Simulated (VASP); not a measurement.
# K16S7Br (a cell with a defect) in VASP: notebook

The runs below take K16S7Br (a cell with a defect) through electric field gradients, with PBE, r2SCAN.

All numbers are computed with VASP 6.6.1; they aren't measurements. Logs are shortened: lines on timing, memory, paths and dates and some standing lists are left out, and cuts for length are marked.

## (1) Starting point

The cell holds a defect, 24 atoms: a = 10.485 Å, b = 10.485 Å, c = 10.485 Å, α = 60.00°, β = 60.00°, γ = 60.00°.

## (2) Electric field gradients, PBE

Input file INCAR:

```
SYSTEM = K16S7Br
  PREC = Accurate
  ENCUT = 520
  EDIFF = 1E-8
  ISMEAR = -1
  SIGMA = 0.01
  LREAL = Auto
  LASPH = .True.
  NELM = 100
  ALGO = Fast
  ISIF = 2
  LWAVE = .False.
  LCHARG = .False.
  GGA = PE
  LEFG = .True.
  NELECT = 192.0
  NBANDS = 114
```

Input file KPOINTS:

```
regular mesh
0
Gamma
  2 2 2
  0 0 0
```

Input file POSCAR:

```
K16S7Br
1.0
    0.0000000000      7.4138789226      7.4138789226
    7.4138789226      0.0000000000      7.4138789226
    7.4138789226      7.4138789226      0.0000000000
K Br S
16 1 7
Direct
    0.3750000000      0.3750000000      0.3750000000
    0.3750000000      0.3750000000      0.8750000000
    0.3750000000      0.8750000000      0.3750000000
    0.3750000000      0.8750000000      0.8750000000
    0.8750000000      0.3750000000      0.3750000000
    0.8750000000      0.3750000000      0.8750000000
    0.8750000000      0.8750000000      0.3750000000
    0.8750000000      0.8750000000      0.8750000000
    0.1250000000      0.1250000000      0.1250000000
    0.1250000000      0.1250000000      0.6250000000
    0.1250000000      0.6250000000      0.1250000000
    0.1250000000      0.6250000000      0.6250000000
    0.6250000000      0.1250000000      0.1250000000
    0.6250000000      0.1250000000      0.6250000000
    0.6250000000      0.6250000000      0.1250000000
    0.6250000000      0.6250000000      0.6250000000
    0.0000000000      0.0000000000      0.0000000000
    0.0000000000      0.0000000000      0.5000000000
    0.0000000000      0.5000000000      0.0000000000
    0.0000000000      0.5000000000      0.5000000000
    0.5000000000      0.0000000000      0.0000000000
    0.5000000000      0.0000000000      0.5000000000
    0.5000000000      0.5000000000      0.0000000000
    0.5000000000      0.5000000000      0.5000000000
```

Potentials or basis: VASP PAW PBE potentials, release 64 (K_sv, Br, S).

Started as:

```sh
> cat potpaw_PBE.64/K_sv/POTCAR potpaw_PBE.64/Br/POTCAR potpaw_PBE.64/S/POTCAR > POTCAR
> mpirun -np 1 vasp_std > vasp.out
```

OUTCAR:

```text
SYSTEM = K16S7Br
   PREC = Accurate
   ENCUT = 520
   EDIFF = 1E-8
   ISMEAR = -1
   LREAL = Auto
   LASPH = .True.
   NELM = 100
   ISIF = 2
   GGA = PE
   NELECT = 192.0

 ion  position               nearest neighbor table
   1  0.375  0.375  0.375-  24 3.21  22 3.21  23 3.21  20 3.21  14 3.71  15 3.71  10 3.71  11 3.71
                            12 3.71  13 3.71
   2  0.375  0.375  0.875-  23 3.21  21 3.21  19 3.21  24 3.21  14 3.71  16 3.71   9 3.71  11 3.71
                            12 3.71  13 3.71
   3  0.375  0.875  0.375-  22 3.21  21 3.21  18 3.21  24 3.21  15 3.71  16 3.71   9 3.71  10 3.71
                            12 3.71  13 3.71
   4  0.375  0.875  0.875-  21 3.21  17 3.21  22 3.21  23 3.21  15 3.71  16 3.71   9 3.71  10 3.71
                            11 3.71  14 3.71
   5  0.875  0.375  0.375-  20 3.21  19 3.21  18 3.21  24 3.21  15 3.71  16 3.71   9 3.71  10 3.71
                            11 3.71  14 3.71
   6  0.875  0.375  0.875-  19 3.21  17 3.21  20 3.21  23 3.21  15 3.71  16 3.71   9 3.71  10 3.71
                            12 3.71  13 3.71
   7  0.875  0.875  0.375-  18 3.21  17 3.21  20 3.21  22 3.21  14 3.71  16 3.71   9 3.71  11 3.71
                            12 3.71  13 3.71
   8  0.875  0.875  0.875-  17 3.21  18 3.21  19 3.21  21 3.21  14 3.71  15 3.71  10 3.71  11 3.71
                            12 3.71  13 3.71
   9  0.125  0.125  0.125-  17 3.21  18 3.21  19 3.21  21 3.21   6 3.71   7 3.71   2 3.71   3 3.71
[... 27 lines left out ...]
  23  0.500  0.500  0.000-   2 3.21  15 3.21   4 3.21   6 3.21  11 3.21  13 3.21   1 3.21  16 3.21

  24  0.500  0.500  0.500-   1 3.21  16 3.21   3 3.21   5 3.21  12 3.21  14 3.21  15 3.21   2 3.21

  LATTYP: Found a face centered cubic cell.
 ALAT       =    14.8277578452

  Lattice vectors:

 A1 = (   0.0000000000,   7.4138789226,   7.4138789226)
 A2 = (   7.4138789226,   0.0000000000,   7.4138789226)
 A3 = (   7.4138789226,   7.4138789226,   0.0000000000)

Analysis of symmetry for initial positions (statically):
=====================================================================
 Subroutine PRICEL returns:
 Original cell was already a primitive cell.

 Routine SETGRP: Setting up the symmetry group for a
 face centered cubic supercell.

 Subroutine GETGRP returns: Found 48 space group operations
 (whereof 48 operations were pure point group operations)
 out of a pool of 48 trial point group operations.

The static configuration has the point symmetry O_h .
[... 530 lines left out ...]
  --------------------------------------------------------------------------------------
  -------------------------------------------------------------------------------------
  Total       -0.2940821     -0.2940821     -0.2940821      0.0000000     -0.0000000     -0.0000000
  in kB       -0.5781130     -0.5781130     -0.5781130      0.0000000     -0.0000000     -0.0000000
  external PRESSURE =      -0.5781130 kB  Pullay stress =       0.0000000 kB

 VOLUME and BASIS-vectors are now :
 -----------------------------------------------------------------------------
  energy-cutoff  :      520.00
  volume of cell :      815.02
      direct lattice vectors                 reciprocal lattice vectors
     0.000000000  7.413878923  7.413878923    -0.067441080  0.067441080  0.067441080
     7.413878923  0.000000000  7.413878923     0.067441080 -0.067441080  0.067441080
     7.413878923  7.413878923  0.000000000     0.067441080  0.067441080 -0.067441080

 POSITION                                       TOTAL-FORCE (eV/Angst)
 -----------------------------------------------------------------------------------
      5.56041      5.56041      5.56041         0.044874      0.044874      0.044874
      9.26735      9.26735      5.56041        -0.044874     -0.044874      0.044874
      9.26735      5.56041      9.26735        -0.044874      0.044874     -0.044874
     12.97429      9.26735      9.26735        -0.309801      0.309801      0.309801
      5.56041      9.26735      9.26735         0.044874     -0.044874     -0.044874
      9.26735     12.97429      9.26735         0.309801     -0.309801      0.309801
[... 16 lines left out ...]
      3.70694      3.70694      7.41388         0.000000      0.000000      0.000000
      7.41388      7.41388      7.41388         0.000000     -0.000000      0.000000
 -----------------------------------------------------------------------------------
    total drift:                                0.000000      0.000000      0.000000

  FREE ENERGIE OF THE ION-ELECTRON SYSTEM (eV)
  ---------------------------------------------------
  free  energy   TOTEN  =       -74.3112770565 eV

  energy  without entropy=      -74.3112770565  energy(sigma->0) =      -74.31127706

 Electric field gradients (V/A^2)
---------------------------------------------------------------------
 ion       V_xx      V_yy      V_zz      V_xy      V_xz      V_yz
---------------------------------------------------------------------
   1       0.000     0.000    -0.000    -0.674    -0.674    -0.674
   2       0.000     0.000    -0.000    -0.674     0.675     0.675
   3       0.000    -0.000     0.000     0.675    -0.674     0.675
   4       0.000    -0.000    -0.000    -7.484    -7.484     7.485
   5      -0.000     0.000     0.000     0.675     0.675    -0.674
   6      -0.000     0.000    -0.000    -7.484     7.485    -7.484
[... 16 lines left out ...]
  23       2.458     2.458    -4.916   -11.239    -0.000    -0.000
  24      -0.000    -0.000    -0.000    -0.000    -0.000    -0.000
---------------------------------------------------------------------

 Electric field gradients after diagonalization (V/A^2)
 (convention: |V_zz| > |V_xx| > |V_yy|)
----------------------------------------------------------------------
 ion       V_xx      V_yy      V_zz     asymmetry (V_yy - V_xx)/ V_zz
----------------------------------------------------------------------
   1       0.674     0.674    -1.349       0.000
   2       0.675     0.674    -1.349       0.001
   3       0.675     0.674    -1.349       0.001
   4      -7.485    -7.484    14.969       0.000
   5       0.675     0.674    -1.349       0.001
   6      -7.485    -7.484    14.969       0.000
[... 16 lines left out ...]
  23      -8.781    -4.916    13.697       0.282
  24       0.000     0.000    -0.001       0.000
----------------------------------------------------------------------

           NMR quadrupolar parameters

 Cq : quadrupolar parameter    Cq=e*Q*V_zz/h
 eta: asymmetry parameters     (V_yy - V_xx)/ V_zz
 Q  : nuclear electric quadrupole moment in mb (millibarn)
----------------------------------------------------------------------
 ion       Cq(MHz)       eta       Q (mb)
----------------------------------------------------------------------
   1      -0.003       0.000       1.000
   2      -0.003       0.001       1.000
   3      -0.003       0.001       1.000
   4       0.036       0.000       1.000
   5      -0.003       0.001       1.000
   6       0.036       0.000       1.000
[... 16 lines left out ...]
  23       0.033       0.282       1.000
  24      -0.000       0.000       1.000
----------------------------------------------------------------------
```

stdout:

```text
POSCAR found type information on POSCAR K BrS
 POSCAR found :  3 types and      24 ions
 scaLAPACK will be used
 LDA part: xc-table for (Slater+PW92), standard interpolation
 POSCAR, INCAR and KPOINTS ok, starting setup
 FFT: planning ... GRIDC
 FFT: planning ... GRID_SOFT
 FFT: planning ... GRID
[... 30 lines left out ...]
 num prob  num prob WARNING in EDDRMM: call to ZHEGV failed, returncode =   8  4     67
 num prob  num prob  num prob  num prob  num prob  num prob  num prob  num prob  num prob  num prob  num prob  num prob  num prob  num prob  num prob  num prob  num prob WARNING in EDDRMM: call to ZHEGV failed, returncode =   8  4     49
 num prob  num prob  num prob  num prob  num prob  num prob  num prob  num prob  num prob  num prob  num prob  num prob  num prob  num prob  num prob  num prob  num prob  num prob RMM:  35    -0.743112770565E+02    0.92587E-09   -0.76216E-08   860   0.142E-03
ion   1

ion   2

ion   3
[... 39 lines left out ...]
ion  23

ion  24
```

Run time: 15 min. Hardware: 1 thread of Intel Xeon 6975P-C (Granite Rapids), shared host; peak memory 1.1 GiB.

What came out:

```
Free energy            : -74.3113 eV
Largest force          : 0.537 eV/Å
Band gap on the k mesh : 1.91 eV, direct
```

Forces on the atoms (eV/Å):
```
K    0.045  0.045  0.045
K   -0.045 -0.045  0.045
K   -0.045  0.045 -0.045
K   -0.310  0.310  0.310
K    0.045 -0.045 -0.045
K    0.310 -0.310  0.310
K    0.310  0.310 -0.310
K   -0.310 -0.310 -0.310
K    0.310  0.310  0.310
K   -0.310 -0.310  0.310
K   -0.310  0.310 -0.310
K   -0.045  0.045  0.045
K    0.310 -0.310 -0.310
K    0.045 -0.045  0.045
K    0.045  0.045 -0.045
K   -0.045 -0.045 -0.045
Br   0.000  0.000  0.000
S    0.000  0.000  0.000
S    0.000  0.000  0.000
S    0.000  0.000  0.000
S    0.000  0.000  0.000
S    0.000  0.000  0.000
S    0.000  0.000  0.000
S    0.000  0.000  0.000
```

Electric field gradients, principal values (V/Å²):
| atom | Vxx | Vyy | Vzz |
| --- | --- | --- | --- |
| 1 K | 0.674 | 0.674 | -1.349 |
| 2 K | 0.674 | 0.675 | -1.349 |
| 3 K | 0.674 | 0.675 | -1.349 |
| 4 K | -7.484 | -7.485 | 14.969 |
| 5 K | 0.674 | 0.675 | -1.349 |
| 6 K | -7.484 | -7.485 | 14.969 |
| 7 K | -7.484 | -7.485 | 14.969 |
| 8 K | -7.485 | -7.485 | 14.970 |
| 9 K | -7.485 | -7.485 | 14.970 |
| 10 K | -7.484 | -7.485 | 14.969 |
| 11 K | -7.484 | -7.485 | 14.969 |
| 12 K | 0.674 | 0.675 | -1.349 |
| 13 K | -7.484 | -7.485 | 14.969 |
| 14 K | 0.674 | 0.675 | -1.349 |
| 15 K | 0.674 | 0.675 | -1.349 |
| 16 K | 0.674 | 0.674 | -1.349 |
| 17 Br | -0.001 | -0.001 | 0.002 |
| 18 S | -4.916 | -8.780 | 13.696 |
| 19 S | -4.916 | -8.780 | 13.696 |
| 20 S | -4.916 | -8.781 | 13.697 |
| 21 S | -4.916 | -8.780 | 13.696 |
| 22 S | -4.916 | -8.781 | 13.697 |
| 23 S | -4.916 | -8.781 | 13.697 |
| 24 S | 0.000 | 0.000 | -0.001 |

Caveat: the cell carries a net charge on a neutralising background, which shifts energy and pressure; the cell is charged against a uniform background, so pressure and absolute levels hang on convention.

(Part 1 of 2 ends here.)
